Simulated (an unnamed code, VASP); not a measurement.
# Cross-check of GaSb between VASP and the unnamed code, part 3 of 3

Aim: how closely do two programs agree when they are given the same cell, functional and k mesh? The cell is taken from a series of runs on this material, whose earlier steps may have relaxed, scaled, displaced or heated it; both programs get it as it stands.

VASP 6.6.1 and the unnamed code.

So far: The structure; the unnamed code: zone-centre phonons, PBEsol; VASP: zone-centre phonons, PBEsol.

### Step 3. VASP: zone-centre phonons, PBEsol (continued)

Level of this step: PBEsol; plane waves and PAW (Ga_d, Sb) (VASP).

Numbers of over 12 decimals in the logs are rounded to 6 here.

OUTCAR, selected parts (step 3):

```text
ion  position               nearest neighbor table
   1  0.000  0.000  0.000-   2 2.70   2 2.70   2 2.70   2 2.70
   2  0.750  0.750  0.750-   1 2.70   1 2.70   1 2.70   1 2.70

  LATTYP: Found a trigonal (rhomboedric) cell.
 ALAT       =     4.4058370222
 COS(alpha) =     0.4997904483

 Subroutine GETGRP returns: Found  6 space group operations
 (whereof  6 operations were pure point group operations)

The static configuration has the point symmetry C_3v.

   k-points           NKPTS =   1728   k-points in BZ     NKDIM =   1728   number of bands    NBANDS=     15

   dimension x,y,z NGX =    32 NGY =   32 NGZ =   32
   dimension x,y,z NGXF=    64 NGYF=   64 NGZF=   64

   ENCUT  =  500.0 eV  36.75 Ry    6.06 a.u.   8.03  8.03  8.03*2*pi/ulx,y,z

   NELECT =      18.0000    total number of electrons

 k-points in reciprocal lattice and weights: Points of the shifted mesh
   0.04166667  0.04166667  0.04166667       0.001
   0.04166667  0.04166667  0.12500000       0.001
   0.04166667  0.04166667  0.20833333       0.001
   0.04166667  0.04166667  0.29166667       0.001
   0.04166667  0.04166667  0.37500000       0.001
   0.04166667  0.04166667  0.45833333       0.001
   0.04166667  0.04166667  0.54166667       0.001
   0.04166667  0.04166667  0.62500000       0.001
   0.04166667  0.04166667  0.70833333       0.001
[...]
0.95833333  0.95833333  0.87500000       0.001
   0.95833333  0.95833333  0.95833333       0.001

 average (electrostatic) potential at core
       1 -66.0123       2 -87.9928

  Total       -0.9654994     -0.9654994     -0.9654994      0.0002845      0.0002845      0.0002845
  in kB      -25.5714788    -25.5714788    -25.5714788      0.0075353      0.0075353      0.0075353
  external PRESSURE =     -25.5714788 kB  Pullay stress =       0.0000000 kB

  energy-cutoff  :      500.00
  volume of cell :       60.49
      direct lattice vectors                 reciprocal lattice vectors
    -0.000652803  3.115397201  3.115397201    -0.160442743  0.160476369  0.160476369
     3.115397201 -0.000652803  3.115397201     0.160476369 -0.160442743  0.160476369
     3.115397201  3.115397201 -0.000652803     0.160476369  0.160476369 -0.160442743

 POSITION                                       TOTAL-FORCE (eV/Angst)
 -----------------------------------------------------------------------------------
      0.00026      0.00026      0.00026        -0.000177     -0.000177     -0.000177
      4.67235      4.67235      4.67235         0.000177      0.000177      0.000177
 -----------------------------------------------------------------------------------
    total drift:                               -0.000022     -0.000022     -0.000022

 Eigenvectors and eigenvalues of the dynamical matrix
 ----------------------------------------------------

   1 f  =    6.191326 THz    38.901248 2PiTHz  206.520400 cm-1    25.605255 meV
             X         Y         Z           dx          dy          dz
      0.000257  0.000257  0.000257    -0.460844   -0.460844   -0.460844
      4.672349  4.672349  4.672349     0.347787    0.347787    0.347787

   2 f  =    6.183014 THz    38.849021 2PiTHz  206.243138 cm-1    25.570879 meV
             X         Y         Z           dx          dy          dz
      0.000257  0.000257  0.000257     0.140980    0.480560   -0.621540
      4.672349  4.672349  4.672349    -0.106396   -0.362672    0.469067

   3 f  =    6.183014 THz    38.849021 2PiTHz  206.243138 cm-1    25.570879 meV
             X         Y         Z           dx          dy          dz
      0.000257  0.000257  0.000257     0.636298   -0.440241   -0.196056
      4.672349  4.672349  4.672349    -0.480205    0.332244    0.147961

   4 f/i=    0.008131 THz     0.051090 2PiTHz    0.271228 cm-1     0.033628 meV
             X         Y         Z           dx          dy          dz
      0.000257  0.000257  0.000257    -0.338888    0.478157   -0.139269
      4.672349  4.672349  4.672349    -0.449045    0.633584   -0.184540

   5 f/i=    0.008131 THz     0.051090 2PiTHz    0.271228 cm-1     0.033628 meV
             X         Y         Z           dx          dy          dz
      0.000257  0.000257  0.000257    -0.356471   -0.115250    0.471721
      4.672349  4.672349  4.672349    -0.472344   -0.152712    0.625056

   6 f/i=    0.008191 THz     0.051465 2PiTHz    0.273221 cm-1     0.033875 meV
             X         Y         Z           dx          dy          dz
      0.000257  0.000257  0.000257     0.347787    0.347787    0.347787
      4.672349  4.672349  4.672349     0.460844    0.460844    0.460844

 ELASTIC MODULI CONTR FROM IONIC RELAXATION (kBar)
 Direction    XX          YY          ZZ          XY          YZ          ZX
 --------------------------------------------------------------------------------
 XX          -0.0065     -0.0003     -0.0003      0.1301      0.8645     -0.0833
 YY          -0.0003     -0.0065     -0.0003     -0.0833      0.1301      0.8645
 ZZ          -0.0003     -0.0003     -0.0065      0.8645     -0.0833      0.1301
 XY           0.1301     -0.0833      0.8645   -118.2211      1.6578      1.6578
 YZ           0.8645      0.1301     -0.0833      1.6578   -118.2211      1.6578
 ZX          -0.0833      0.8645      0.1301      1.6578      1.6578   -118.2211
 --------------------------------------------------------------------------------
```

### Step 4. Side by side

Known differences besides the potentials themselves: the data sets hold 28 valence electrons in the unnamed code (on its PAW soft_1 files) and 18 in VASP; the cutoff is 420 eV in the unnamed code and 500 eV in VASP; the unnamed code makes its cores anew for this functional, VASP keeps those of its PBE data sets. Total energies have different zeros and are not compared.

The two programs side by side:

```
                  quantity  unnamed  VASP  difference
optical mode 1 to 2 (cm⁻¹)   204.6  206.2     -0.78 %
     optical mode 3 (cm⁻¹)   204.9  206.5     -0.77 %
```

Modes are paired by rising frequency, not by their patterns, so a pair may set unlike modes beside each other; they are those without the splitting of longitudinal modes.

### Step 5. Results

| Item | Value |
| --- | --- |
| r.m.s. difference of the optical zone-centre modes, each program's sorted by frequency (zone-centre phonons, PBEsol) | 1.6 cm⁻¹ |
| difference in optical mode 1 to 2 (zone-centre phonons, PBEsol) | -0.8 % |

In words: The r.m.s. difference of the optical zone-centre modes, each program's sorted by frequency is 1.6 cm⁻¹ (zone-centre phonons, PBEsol). The data sets hold unlike numbers of valence electrons (28 in the unnamed code and 18 in VASP), so part of the differences may come from the potentials. Among the rows given in per cent, the largest difference of the zone-centre phonons, PBEsol pair is in optical mode 1 to 2, -0.8 %. Such differences can come from data sets, numerical settings and the points named under the comparisons, not from the functional's error against experiment.

Measured cost of the runs behind these results (DFPT phonons, PBEsol, GaSb, 2 atoms, k-mesh 12×12×12), on shared hosts:

| program | cutoff | hardware | wall time |
| --- | --- | --- | --- |
| VASP | 500 eV | 2 MPI ranks of Intel Xeon Platinum 8259CL at 2.50GHz (Skylake/Cascade Lake) | not given |
| unnamed code | 420 eV | 4 threads of Intel Xeon at 2.60GHz (Ice Lake) | 30 s |

[Lines on the potential files, build, host, timing and source positions are cut from VASP's logs without a mark.]

[Logs are printed without paths, hosts, clocks, repeated set-up lines and the standing remarks that a program may print on its own settings, such as how far it seeks lower states.]

[Hosts, paths, dates, database ids (printed as entryN), source tags and the programs' standing remarks are cut or masked in the printed files.]

[VASP runs that did not converge can be left out without a line of their own.]
